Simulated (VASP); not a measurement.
# LaAl2BRu2 (P4/mmm) in VASP: single point with r2SCAN

Aim: the single point of LaAl2BRu2 with r2SCAN.

All numbers are computed with VASP 6.6.1; they aren't measurements. Logs are shortened: lines on timing, memory, paths and dates and some standing lists are left out, and cuts for length are marked.

### 1 The cell of the first run

The structure is tetragonal, space group P4/mmm (No. 123). Conventional cell: a = 4.176 Å, b = 4.176 Å, c = 5.586 Å, α = 90.00°, β = 90.00°, γ = 90.00°. La (site symmetry 4/mmm) has 2 B at 2.79 Å and 8 Al at 3.26 Å and 8 Ru at 3.49 Å within 3.7 Å. Within 2.8 Å of B (site symmetry 4/mmm) lie 4 Ru at 2.09 Å and 2 La at 2.79 Å. Within 3.3 Å of Al (site symmetry 4mm) lie 4 Ru at 2.52 Å and 2 Al at 2.75 to 2.83 Å and 4 La at 3.26 Å and 4 B at 3.27 Å. Ru (site symmetry mmm) has 2 B at 2.09 Å and 4 Al at 2.52 Å within 2.8 Å.

### 2 Single point, r2SCAN

The input, POSCAR:

```
LaAl2BRu2
1.0
    4.1758444362      0.0000000000      0.0000000000
    0.0000000000      4.1758444362      0.0000000000
    0.0000000000      0.0000000000      5.5862604283
La B Al Ru
1 1 2 2
Direct
    0.0000000000      0.0000000000      0.5000000000
    0.0000000000      0.0000000000      0.0000000000
    0.5000000000      0.5000000000      0.2535329497
    0.5000000000      0.5000000000      0.7464670503
    0.0000000000      0.5000000000      0.0000000000
    0.5000000000      0.0000000000      0.0000000000
```

The input, INCAR.step1:

```
SYSTEM = LaAl2BRu2
PREC = Accurate ; ENCUT = 520
ISMEAR = -1 ; SIGMA = 0.1
LREAL = .False. ; LASPH = .True.
NELM = 100 ; NBANDS = 33
GGA = PE ; ALGO = Normal
EDIFF = 1E-4 ; LWAVE = .True.
LCHARG = .False.
```

The input, INCAR.step2:

```
SYSTEM = LaAl2BRu2
PREC = Accurate ; ENCUT = 520
EDIFF = 1E-6 ; ISMEAR = -1
SIGMA = 0.1 ; LREAL = .False.
LASPH = .True. ; NELM = 100
ALGO = Normal ; ISIF = 2
LWAVE = .False. ; LCHARG = .False.
METAGGA = R2SCAN ; LMIXTAU = .True.
NBANDS = 33 ; ISTART = 1
```

The input, KPOINTS:

```
Automatic mesh
0
Gamma
  7 7 6
  0 0 0
```

Potentials or basis: VASP PAW PBE potentials, release 64 (La, B, Al, Ru_pv).

Launch:

```
> cat potpaw_PBE.64/La/POTCAR potpaw_PBE.64/B/POTCAR potpaw_PBE.64/Al/POTCAR potpaw_PBE.64/Ru_pv/POTCAR > POTCAR
> cp INCAR.step1 INCAR
> mpirun -np 1 vasp_std > vasp.out
> cp INCAR.step2 INCAR
> mpirun -np 1 vasp_std > vasp.out
```

OUTCAR:

```text
SYSTEM = LaAl2BRu2
   PREC = Accurate
   ENCUT = 520
   EDIFF = 1E-6
   ISMEAR = -1
   LREAL = .False.
   LASPH = .True.
   NELM = 100
   ISIF = 2
   METAGGA = R2SCAN
   ISTART = 1

 ion  position               nearest neighbor table
   1  0.000  0.000  0.500-   2 2.79   2 2.79   4 3.26   3 3.26   3 3.26   4 3.26   3 3.26   4 3.26
                             3 3.26   4 3.26   5 3.49   5 3.49   5 3.49   6 3.49   6 3.49   6 3.49
   2  0.000  0.000  0.000-   5 2.09   6 2.09   5 2.09   6 2.09   1 2.79   1 2.79
   3  0.500  0.500  0.254-   5 2.52   6 2.52   6 2.52   5 2.52   4 2.75   4 2.83   1 3.26   1 3.26
                             1 3.26   1 3.26
   4  0.500  0.500  0.746-   5 2.52   6 2.52   6 2.52   5 2.52   3 2.75   3 2.83   1 3.26   1 3.26
                             1 3.26   1 3.26
   5  0.000  0.500  0.000-   2 2.09   2 2.09   4 2.52   3 2.52   3 2.52   4 2.52   6 2.95   6 2.95
                             6 2.95   6 2.95   1 3.49   1 3.49   1 3.49   1 3.49
   6  0.500  0.000  0.000-   2 2.09   2 2.09   4 2.52   3 2.52   4 2.52   3 2.52   5 2.95   5 2.95
                             5 2.95   5 2.95   1 3.49   1 3.49   1 3.49   1 3.49

  LATTYP: Found a simple tetragonal cell.
 ALAT       =     4.1758444362
 C/A-ratio  =     1.3377558752

  Lattice vectors:

 A1 = (   4.1758444362,   0.0000000000,   0.0000000000)
 A2 = (   0.0000000000,   4.1758444362,   0.0000000000)
 A3 = (   0.0000000000,   0.0000000000,   5.5862604283)

Analysis of symmetry for initial positions (statically):
=====================================================================
 Subroutine PRICEL returns:
 Original cell was already a primitive cell.

 Routine SETGRP: Setting up the symmetry group for a
 simple tetragonal supercell.

 Subroutine GETGRP returns: Found 16 space group operations
 (whereof 16 operations were pure point group operations)
 out of a pool of 16 trial point group operations.

The static configuration has the point symmetry D_4h.

Analysis of symmetry for dynamics (positions and initial velocities):
=====================================================================
 Subroutine PRICEL returns:
 Original cell was already a primitive cell.

 Routine SETGRP: Setting up the symmetry group for a
 simple tetragonal supercell.

 Subroutine GETGRP returns: Found 16 space group operations
 (whereof 16 operations were pure point group operations)
 out of a pool of 16 trial point group operations.

The dynamic configuration has the point symmetry D_4h.

 Subroutine INISYM returns: Found 16 space group operations
 (whereof 16 operations are pure point group operations),
 and found     1 'primitive' translations

----------------------------------------------------------------------------------------

                                     Primitive cell

  volume of cell :      97.4114

  direct lattice vectors                    reciprocal lattice vectors
     4.175844436  0.000000000  0.000000000     0.239472522  0.000000000  0.000000000
     0.000000000  4.175844436  0.000000000     0.000000000  0.239472522  0.000000000
     0.000000000  0.000000000  5.586260428     0.000000000  0.000000000  0.179010630

  length of vectors
     4.175844436  4.175844436  5.586260428     0.239472522  0.239472522  0.179010630

  position of ions in fractional coordinates (direct lattice)
     0.000000000  0.000000000  0.500000000
     0.000000000  0.000000000  0.000000000
     0.500000000  0.500000000  0.253532950
     0.500000000  0.500000000  0.746467050
     0.000000000  0.500000000  0.000000000
     0.500000000  0.000000000  0.000000000

  ion indices of the primitive-cell ions
   primitive index   ion index
                 1           1
                 2           2
                 3           3
                 4           4
                 5           5
                 6           6

----------------------------------------------------------------------------------------

 KPOINTS: Automatic mesh

Automatic generation of k-mesh.
 Grid dimensions read from file:
 generate k-points for:    7    7    6

 Generating k-lattice:

  Cartesian coordinates                     Fractional coordinates (reciprocal lattice)
     0.034210360  0.000000000  0.000000000     0.142857143  0.000000000  0.000000000
     0.000000000  0.034210360  0.000000000     0.000000000  0.142857143  0.000000000
     0.000000000  0.000000000  0.029835105     0.000000000  0.000000000  0.166666667

  Length of vectors
     0.034210360  0.034210360  0.029835105

  Shift w.r.t. Gamma in fractional coordinates (k-lattice)
     0.000000000  0.000000000  0.000000000

 Subroutine IBZKPT returns following result:
 ===========================================

 Found     40 irreducible k-points:

 Following reciprocal coordinates:
            Coordinates               Weight
  0.000000  0.000000  0.000000      1.000000
  0.142857  0.000000  0.000000      4.000000
  0.285714  0.000000  0.000000      4.000000
  0.428571  0.000000  0.000000      4.000000
  0.142857  0.142857  0.000000      4.000000
  0.285714  0.142857  0.000000      8.000000
[... 16 lines left out ...]
  0.285714  0.000000  0.333333      8.000000
  0.428571  0.000000  0.333333      8.000000
 [... further k-points ...]
   k-points           NKPTS =     40   k-points in BZ     NKDIM =     40   number of bands    NBANDS=     33
   number of dos      NEDOS =    301   number of ions     NIONS =      6
   total plane-waves  NPLWV =  43008
   dimension x,y,z NGX =    32 NGY =   32 NGZ =   42
   dimension x,y,z NGXF=    64 NGYF=   64 NGZF=   84
   ions per type =               1   1   2   2
   NGX,Y,Z   is equivalent  to a cutoff of  12.74, 12.74, 12.50 a.u.
   NGXF,Y,Z  is equivalent  to a cutoff of  25.48, 25.48, 25.00 a.u.
 SYSTEM =  LaAl2BRu2
   PREC   = accura    normal or accurate (medium, high low for compatibility)
   ISTART =      1    job   : 0-new  1-cont  2-samecut
   ICHARG =      0    charge: 1-file 2-atom 10-const
   ISPIN  =      1    spin polarized calculation?
   LNONCOLLINEAR =      F non collinear calculations
   LSORBIT =      F    spin-orbit coupling
   LASPH  =      T    aspherical Exc in radial PAW
   ENCUT  =  520.0 eV  38.22 Ry    6.18 a.u.   7.76  7.76 10.39*2*pi/ulx,y,z
   NELM   =    100;   NELMIN=  2; NELMDL=  0     # of ELM steps
   EDIFF  = 0.1E-05   stopping-criterion for ELM
   LREAL  =      F    real-space projection
   EDIFFG = 0.1E-04   stopping-criterion for IOM
   NSW    =      0    number of steps for IOM
   IBRION =     -1    ionic relax: 0-MD 1-quasi-New 2-CG
   NFREE  =      0    steps in history (QN), initial steepest desc. (CG)
   ISIF   =      2    stress and relaxation
   ISYM   =      2    0-nonsym 1-usesym 2-fastsym
   POTIM  = 0.5000    time-step for ionic-motion
   TEBEG  =    0.0;   TEEND  =   0.0 temperature during run
   PSTRESS=    0.0 pullay stress
   NELECT =      48.0000    total number of electrons
   NUPDOWN=      -1.0000    fix difference up-down
   EMIN   =  10.00;   EMAX   =-10.00  energy-range for DOS
   EFERMI =   0.00;   METHOD = LEGACY
   ISMEAR =    -1;   SIGMA  =   0.10  broadening in eV -4-tet -1-fermi 0-gaus
   EFERMI_NEDOS =   21; number of points for ismear=-14 and -15
   IALGO  =     38    algorithm
   IMIX   =      4    mixing-type and parameters
     AMIX     =   0.40;   BMIX     =  1.00
     AMIX_MAG =   1.60;   BMIX_MAG =  1.00
  volume/ion in A,a.u.               =      16.24       109.56
  Fermi-wavevector in a.u.,A,eV,Ry     =   1.293060  2.443529 22.748994  1.672004
  Thomas-Fermi vector in A             =   2.424729
   LORBIT       =      0    0 simple, 1 ext, 2 COOP (PROOUT), +10 PAW based schemes
   METAGGA = R2SCAN    functional components
   LHFCALC =     F    Hartree Fock is set to
   AEXX    =    0.0000 exact exchange contribution
   IVDW    =     0    specifies the selected vdW correction
   LEPSILON=     F    determine dielectric tensor
   LRPA    =     F    only Hartree local field effects (RPA)
 non-spin polarized calculation
  energy-cutoff  :      520.00
  volume of cell :       97.41
 maximum number of plane-waves:      2638
 NGX is ok and might be reduce to    32
   NGX = 15   NGY = 15   NGZ = 21

 number of electron      47.9999985 magnetization

 Free energy of the ion-electron system (eV)
  ---------------------------------------------------
  ext. energy  EPLUGINS =         0.00000000
  ---------------------------------------------------
  free energy    TOTEN  =      -105.55211735 eV

  energy without entropy =     -105.48797322  energy(sigma->0) =     -105.52004528

 E-fermi :   9.4222     XC(G=0): -12.2896

 val. band max:        9.3987400962   @ k =   0.4286   0.0000   0.0000
 cond. band min:       9.4660906321   @ k =   0.4286   0.4286   0.5000
 fundamental gap:      0.0673505359
 Fermi energy:         9.4222429082

 k-point     1 :       0.0000    0.0000    0.0000
  band No.  band energies     occupation
      1     -34.6333      2.00000
      2     -34.6333      2.00000
      3     -34.3382      2.00000
      4     -34.3382      2.00000
      5     -34.1829      2.00000
      6     -34.1278      2.00000
[... 25 lines left out ...]
     32      12.7387      0.00000
     33      12.7388      0.00000

 k-point     2 :       0.1429    0.0000    0.0000
  band No.  band energies     occupation
      1     -34.6246      2.00000
      2     -34.6244      2.00000
      3     -34.3482      2.00000
      4     -34.3473      2.00000
      5     -34.1800      2.00000
      6     -34.1304      2.00000
[... 25 lines left out ...]
     32      12.6408      0.00000
     33      12.7743      0.00000

 k-point     3 :       0.2857    0.0000    0.0000
  band No.  band energies     occupation
      1     -34.6021      2.00000
      2     -34.6019      2.00000
      3     -34.3736      2.00000
      4     -34.3704      2.00000
      5     -34.1721      2.00000
      6     -34.1378      2.00000
[... 25 lines left out ...]
     32      12.5634      0.00000
     33      12.8290      0.00000

 k-point     4 :       0.4286    0.0000    0.0000
  band No.  band energies     occupation
      1     -34.5799      2.00000
      2     -34.5797      2.00000
      3     -34.3983      2.00000
      4     -34.3928      2.00000
      5     -34.1609      2.00000
      6     -34.1487      2.00000
[... 25 lines left out ...]
     32      12.5463      0.00000
     33      12.8463      0.00000

 k-point     5 :       0.1429    0.1429    0.0000
  band No.  band energies     occupation
      1     -34.6451      2.00000
      2     -34.5885      2.00000
      3     -34.3835      2.00000
      4     -34.3286      2.00000
      5     -34.1775      2.00000
      6     -34.1328      2.00000
[... 604 lines left out ...]
 k-point    22 :       0.1429    0.0000    0.3333
  band No.  band energies     occupation
      1     -34.6245      2.00000
      2     -34.6244      2.00000
      3     -34.3482      2.00000
      4     -34.3473      2.00000
      5     -34.1802      2.00000
      6     -34.1304      2.00000
[... 25 lines left out ...]
     32      12.5916      0.00000
     33      12.6499      0.00000

 k-point    23 :       0.2857    0.0000    0.3333
  band No.  band energies     occupation
      1     -34.6021      2.00000
      2     -34.6019      2.00000
      3     -34.3736      2.00000
      4     -34.3704      2.00000
      5     -34.1723      2.00000
      6     -34.1378      2.00000
[... 25 lines left out ...]
     32      12.5487      0.00000
     33      12.6283      0.00000

 k-point    24 :       0.4286    0.0000    0.3333
  band No.  band energies     occupation
      1     -34.5799      2.00000
      2     -34.5797      2.00000
      3     -34.3983      2.00000
      4     -34.3928      2.00000
      5     -34.1610      2.00000
      6     -34.1487      2.00000
[... 25 lines left out ...]
     32      12.5381      0.00000
     33      12.6633      0.00000

 [... further k-points ...]

------------------------ aborting loop because EDIFF is reached ----------------------------------------

  FORCE on cell =-STRESS in cart. coord.  units (eV):
  Direction    XX          YY          ZZ          XY          YZ          ZX
  --------------------------------------------------------------------------------------
  -------------------------------------------------------------------------------------
  Total        3.1253288      3.1253288      2.9459353      0.0000000     -0.0000000     -0.0000000
  in kB       51.4039506     51.4039506     48.4533693      0.0000000     -0.0000000     -0.0000000
  external PRESSURE =      50.4204235 kB  Pullay stress =       0.0000000 kB

 VOLUME and BASIS-vectors are now :
 -----------------------------------------------------------------------------
  energy-cutoff  :      520.00
  volume of cell :       97.41
      direct lattice vectors                 reciprocal lattice vectors
     4.175844436  0.000000000  0.000000000     0.239472522  0.000000000  0.000000000
     0.000000000  4.175844436  0.000000000     0.000000000  0.239472522  0.000000000
     0.000000000  0.000000000  5.586260428     0.000000000  0.000000000  0.179010630

 POSITION                                       TOTAL-FORCE (eV/Angst)
 -----------------------------------------------------------------------------------
      0.00000      0.00000      2.79313         0.000000      0.000000      0.000000
      0.00000      0.00000      0.00000         0.000000      0.000000      0.000000
      2.08792      2.08792      1.41630         0.000000      0.000000      0.017403
      2.08792      2.08792      4.16996         0.000000     -0.000000     -0.017403
      0.00000      2.08792      0.00000         0.000000      0.000000      0.000000
      2.08792      0.00000      0.00000         0.000000      0.000000      0.000000
 -----------------------------------------------------------------------------------
    total drift:                                0.000000     -0.000000     -0.000000

  FREE ENERGIE OF THE ION-ELECTRON SYSTEM (eV)
  ---------------------------------------------------
  free  energy   TOTEN  =      -105.5521173478 eV

  energy  without entropy=     -105.4879732203  energy(sigma->0) =     -105.52004528
```

Run time: 17 min. Hardware: 1 thread of Oxide Virtual Turin-like, shared host; peak memory 0.28 GiB.

What came out:

```
Free energy            : -105.5521 eV
Pressure               : 5.0 GPa
Largest force          : 0.017 eV/Å
Band gap on the k mesh : zero (bands 24 and 25 overlap by 0.44 eV)
```

Forces in eV/Å, atoms in the order of the input:
```
La   0.000  0.000  0.000
B    0.000  0.000  0.000
Al   0.000  0.000  0.017
Al   0.000  0.000 -0.017
Ru   0.000  0.000  0.000
Ru   0.000  0.000  0.000
```

Stress tensor (GPa, compression positive):
```
5.14 0.00 0.00
0.00 5.14 0.00
0.00 0.00 4.85
```

Caveat: the cell stands under pressure; the PAW data sets were made with another functional, which shifts forces and pressure a little; spin-orbit coupling is left out, which moves the levels of the heavy elements.
